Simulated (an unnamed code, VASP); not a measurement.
# RbBr in two plane-wave programs

One calculation is typed for both programs; each brings its own data sets and cutoff. How far apart do they land? The cell is taken from a series of VASP runs on this material, whose earlier steps may have relaxed, scaled or displaced it; both programs get it as it stands.

Main program and level: unnamed code; plane waves, with VASP 6.6.1 beside it; relaxation of cell and atoms at r2SCAN with rVV10.

## Step 1: The structure

The structure is cubic, space group Fm-3m (No. 225). Conventional cell: a = 6.856 Å, b = 6.856 Å, c = 6.856 Å, α = 90.00°, β = 90.00°, γ = 90.00°. Nearest to Rb lie 6 Br at 3.43 Å. Br has 6 Rb at 3.43 Å nearest. Farther neighbours and most contacts between anions are not listed.

Coordinates:

```
Rb Br
1.0
     0.00000    3.42797    3.42797
     3.42797    0.00000    3.42797
     3.42797    3.42797    0.00000
Rb Br
1 1
Direct
  0.00000 0.00000 0.00000
  0.50000 0.50000 0.50000
```

## Step 2: VASP: relaxation of cell and atoms, r2SCAN with rVV10

The relaxed volume is the usual yardstick between codes: its relative difference is about their pressure difference at one cell divided by the bulk modulus.

Lines of VASP's logs that name or quote its potential files are left out.

Input file INCAR:

```
SYSTEM = RbBr
PREC = Accurate
ENCUT = 450
EDIFF = 1E-06
NELM = 100
ISMEAR = 0
SIGMA = 0.03
LREAL = .FALSE.
ALGO = Normal
METAGGA = R2SCAN
LUSE_VDW = .TRUE.
IVDW_NL = 2
BPARAM = 11.95
CPARAM = 0.0093
LASPH = .TRUE.
NBANDS = 14
LORBIT = 11
LWAVE = .FALSE.
LCHARG = .FALSE.
KPAR = 4
IBRION = 2
NSW = 50
ISIF = 3
EDIFFG = -0.006
```

Input file POSCAR:

```
RbBr
1.0
    0.0000000000      3.4279667368      3.4279667368
    3.4279667368      0.0000000000      3.4279667368
    3.4279667368      3.4279667368      0.0000000000
Rb Br
1 1
Direct
    0.0000000000      0.0000000000      0.0000000000
    0.5000000000      0.5000000000      0.5000000000
```

Input file KPOINTS:

```
Automatic mesh
0
Gamma
6 6 6
0 0 0
```

Potentials, in the order of the species: Rb_sv and Br (PBE family, release 64).

Launch:

```sh
mpirun -np 4 vasp_std
```

Numbers of over 12 decimals in the logs are rounded to 6 here.

The program printed:

```text
[banner, memory and clock lines left out]
running    4 mpi-ranks, on    1 nodes
 distrk:  each k-point on    1 cores,    4 groups
 distr:  one band on    1 cores,    1 groups

 POSCAR found type information on POSCAR RbBr
 POSCAR found :  2 types and       2 ions
|                                                                             |
|               ----> ADVICE to this user running VASP <----                  |
|                                                                             |
|     You have switched on vdW-DFT.                                           |
|     This routine was written and supplied by Jiri Klimes. We recommend      |
|     that you carefully read and cite the following publications:            |
|       J. Klimes, D.R. Bowler, A. Michelides                                 |
|          J. Phys.: Cond Matt. 22 022201 (2010)                              |
|       J. Klimes, D.R. Bowler, A. Michelides                                 |
|          Phys. Rev. B. 83, 195131 (2011)                                    |
|     and references therein.                                                 |
|                                                                             |

|                                                                             |
|               ----> ADVICE to this user running VASP <----                  |
|                                                                             |
|     You enforced a specific xc type in the INCAR file but a different       |
|     [... a line on the potential file left out ...]
|     I HOPE YOU KNOW WHAT YOU ARE DOING!                                     |
|                                                                             |

 LDA part: xc-table for (None), standard interpolation
 POSCAR, INCAR and KPOINTS ok, starting setup
 FFT: planning ... GRIDC
 FFT: planning ... GRID_SOFT
 FFT: planning ... GRID
 WAVECAR not read
 entering main loop
       N       E                     dE             d eps       ncg     rms          rms(c)
Total rVV10 correction in eV:      0.4504082    17.0030067
Total rVV10 correction in eV:      0.4504082    17.0030067
Total rVV10 correction in eV:      0.4504082    17.0030067
Total rVV10 correction in eV:      0.4504082    17.0030067
DAV:   1     0.531964592885E+02    0.53196E+02   -0.62024E+03   448   0.888E+02
DAV:   2    -0.291555106156E+02   -0.82352E+02   -0.74903E+02   608   0.164E+02
DAV:   3    -0.350581407224E+02   -0.59026E+01   -0.58607E+01   602   0.473E+01
DAV:   4    -0.352282373274E+02   -0.17010E+00   -0.16998E+00   668   0.754E+00
DAV:   5    -0.352295786761E+02   -0.13413E-02   -0.13413E-02   602   0.647E-01    0.232E+00
Total rVV10 correction in eV:      0.4650987    17.0030066
Total rVV10 correction in eV:      0.4650987    17.0030066
Total rVV10 correction in eV:      0.4650987    17.0030066
Total rVV10 correction in eV:      0.4650987    17.0030066
DAV:   6    -0.306788785390E+02    0.45507E+01   -0.10438E+00   708   0.663E+00    0.182E+00
Total rVV10 correction in eV:      0.4888557    17.0030066
Total rVV10 correction in eV:      0.4888557    17.0030066
Total rVV10 correction in eV:      0.4888557    17.0030066
Total rVV10 correction in eV:      0.4888557    17.0030066
DAV:   7    -0.306397701915E+02    0.39108E-01   -0.26179E-01   550   0.273E+00    0.760E-01
Total rVV10 correction in eV:      0.4895578    17.0030066
Total rVV10 correction in eV:      0.4895578    17.0030066
Total rVV10 correction in eV:      0.4895578    17.0030066
Total rVV10 correction in eV:      0.4895578    17.0030066
DAV:   8    -0.306448516030E+02   -0.50814E-02   -0.14042E-02   490   0.823E-01    0.447E-01
Total rVV10 correction in eV:      0.4980690    17.0030066
Total rVV10 correction in eV:      0.4980690    17.0030066
Total rVV10 correction in eV:      0.4980690    17.0030066
Total rVV10 correction in eV:      0.4980690    17.0030066
DAV:   9    -0.306510841340E+02   -0.62325E-02   -0.64587E-03   472   0.702E-01    0.110E-01
Total rVV10 correction in eV:      0.4985572    17.0030066
Total rVV10 correction in eV:      0.4985572    17.0030066
Total rVV10 correction in eV:      0.4985572    17.0030066
Total rVV10 correction in eV:      0.4985572    17.0030066
DAV:  10    -0.306511734485E+02   -0.89315E-04   -0.31034E-04   580   0.105E-01    0.480E-02
Total rVV10 correction in eV:      0.4992821    17.0030066
Total rVV10 correction in eV:      0.4992821    17.0030066
Total rVV10 correction in eV:      0.4992821    17.0030066
Total rVV10 correction in eV:      0.4992821    17.0030066
DAV:  11    -0.306513052387E+02   -0.13179E-03   -0.12546E-04   472   0.102E-01    0.561E-03
Total rVV10 correction in eV:      0.4993145    17.0030066
Total rVV10 correction in eV:      0.4993145    17.0030066
Total rVV10 correction in eV:      0.4993145    17.0030066
Total rVV10 correction in eV:      0.4993145    17.0030066
DAV:  12    -0.306513050986E+02    0.14012E-06   -0.31909E-06   564   0.154E-02
Total rVV10 correction in eV:      0.4994037    17.0030066
Total rVV10 correction in eV:      0.4994037    17.0030066
Total rVV10 correction in eV:      0.4994037    17.0030066
Total rVV10 correction in eV:      0.4994037    17.0030066
Total rVV10 correction in eV:      0.4993778    17.0030066
Total rVV10 correction in eV:      0.4993778    17.0030066
Total rVV10 correction in eV:      0.4993778    17.0030066
Total rVV10 correction in eV:      0.4993778    17.0030066
   1 F= -.30651305E+02 E0= -.30651305E+02  d E =-.306513E+02
 curvature:   0.00 expect dE= 0.000E+00 dE for cont linesearch  0.000E+00
 trial: gam= 0.00000 g(F)=  0.174E-60 g(S)=  0.321E-06 ort = 0.000E+00 (trialstep = 0.100E+01)
 search vector abs. value=  0.322E-06
 reached required accuracy - stopping structural energy minimisation
```

Parts of OUTCAR (step 2):

```text
ion  position               nearest neighbor table
   1  0.000  0.000  0.000-   2 3.43   2 3.43   2 3.43   2 3.43   2 3.43   2 3.43
   2  0.500  0.500  0.500-   1 3.43   1 3.43   1 3.43   1 3.43   1 3.43   1 3.43

  LATTYP: Found a face centered cubic cell.
 ALAT       =     6.8559334736

 Subroutine GETGRP returns: Found 48 space group operations
 (whereof 48 operations were pure point group operations)

The static configuration has the point symmetry O_h .

 Found     16 irreducible k-points:

   k-points           NKPTS =     16   k-points in BZ     NKDIM =     16   number of bands    NBANDS=     14

   dimension x,y,z NGX =    36 NGY =   36 NGZ =   36
   dimension x,y,z NGXF=    72 NGYF=   72 NGZF=   72

   ENCUT  =  450.0 eV  33.07 Ry    5.75 a.u.   8.39  8.39  8.39*2*pi/ulx,y,z

   NELECT =      16.0000    total number of electrons

 k-points in reciprocal lattice and weights: Automatic mesh
   0.00000000  0.00000000  0.00000000       0.005
   0.16666667  0.00000000  0.00000000       0.037
   0.33333333  0.00000000  0.00000000       0.037
   0.50000000  0.00000000  0.00000000       0.019
   0.16666667  0.16666667  0.00000000       0.028
   0.33333333  0.16666667  0.00000000       0.111
   0.50000000  0.16666667  0.00000000       0.111
  -0.33333333  0.16666667  0.00000000       0.111
  -0.16666667  0.16666667  0.00000000       0.056
[...]
-0.33333333  0.33333333  0.16666667       0.111
  -0.33333333  0.50000000  0.16666667       0.056

 average (electrostatic) potential at core
       1 -43.0537       2 -69.6499

 E-fermi :  -1.9742

 k-point     1 :       0.0000    0.0000    0.0000
  band No.  band energies     occupation
    ...
      4     -10.8290      2.00000
      5     -10.8290      2.00000
      6      -2.1752      2.00000
      7      -2.1752      2.00000
      8      -2.1752      2.00000
      9       2.6776      0.00000
     10       5.6478      0.00000
     11       5.6478      0.00000
     12       5.6478      0.00000
     13       6.7519      0.00000
    ...

 k-point     2 :       0.1667    0.0000    0.0000
  band No.  band energies     occupation
    ...
      4     -10.8306      2.00000
      5     -10.8160      2.00000
      6      -2.4733      2.00000
      7      -2.2683      2.00000
      8      -2.2683      2.00000
      9       3.3139      0.00000
     10       5.4387      0.00000
     11       5.9907      0.00000
     12       5.9907      0.00000
     13       7.1687      0.00000
    ...

 k-point     3 :       0.3333    0.0000    0.0000
  band No.  band energies     occupation
    ...
      4     -10.8339      2.00000
      5     -10.7903      2.00000
      6      -2.9562      2.00000
      7      -2.4433      2.00000
      8      -2.4433      2.00000
      9       4.5144      0.00000
     10       5.5612      0.00000
     11       6.9489      0.00000
     12       6.9489      0.00000
     13       8.2007      0.00000
    ...

  Total        0.0021075      0.0021075      0.0021075      0.0000000      0.0000000     -0.0000000
  in kB        0.0419118      0.0419118      0.0419118      0.0000000      0.0000000     -0.0000000
  external PRESSURE =       0.0419118 kB  Pullay stress =       0.0000000 kB

  energy-cutoff  :      450.00
  volume of cell :       80.56
      direct lattice vectors                 reciprocal lattice vectors
     0.000000000  3.427966737  3.427966737    -0.145859058  0.145859058  0.145859058
     3.427966737  0.000000000  3.427966737     0.145859058 -0.145859058  0.145859058
     3.427966737  3.427966737  0.000000000     0.145859058  0.145859058 -0.145859058

 POSITION                                       TOTAL-FORCE (eV/Angst)
 -----------------------------------------------------------------------------------
      0.00000      0.00000      0.00000        -0.000000      0.000000     -0.000000
      3.42797      3.42797      3.42797         0.000000     -0.000000      0.000000
 -----------------------------------------------------------------------------------
    total drift:                                0.000000      0.000000      0.000000

  FREE ENERGIE OF THE ION-ELECTRON SYSTEM (eV)
  ---------------------------------------------------
  free  energy   TOTEN  =       -30.6513050986 eV

  energy  without entropy=      -30.6513050986  energy(sigma->0) =      -30.65130510

 reached required accuracy - stopping structural energy minimisation

 total charge
# of ion       s       p       d       tot
------------------------------------------
    1        1.941   5.409   0.021   7.371
    2        1.594   3.329   0.001   4.924
--------------------------------------------------
tot          3.535   8.738   0.022  12.295

[... 3 further parts left out ...]
```

The gap is read on the k-mesh alone, so it is an upper bound where the band edges lie off the mesh. The PAW data sets were made with PBE, which is usual practice but a small mismatch for other functionals. The run keeps the 48 symmetry operations of its start, so it cannot find a distortion of lower symmetry.

[end of part 1 of 2]

[Lines on the potential files, build, host, timing and source positions are cut from VASP's logs without a mark.]

[Logs are printed without paths, hosts, clocks, repeated set-up lines and the standing remarks that a program may print on its own settings, such as how far it seeks lower states.]

[Hosts, paths, dates, database ids (printed as entryN), source tags and the programs' standing remarks are cut or masked in the printed files.]
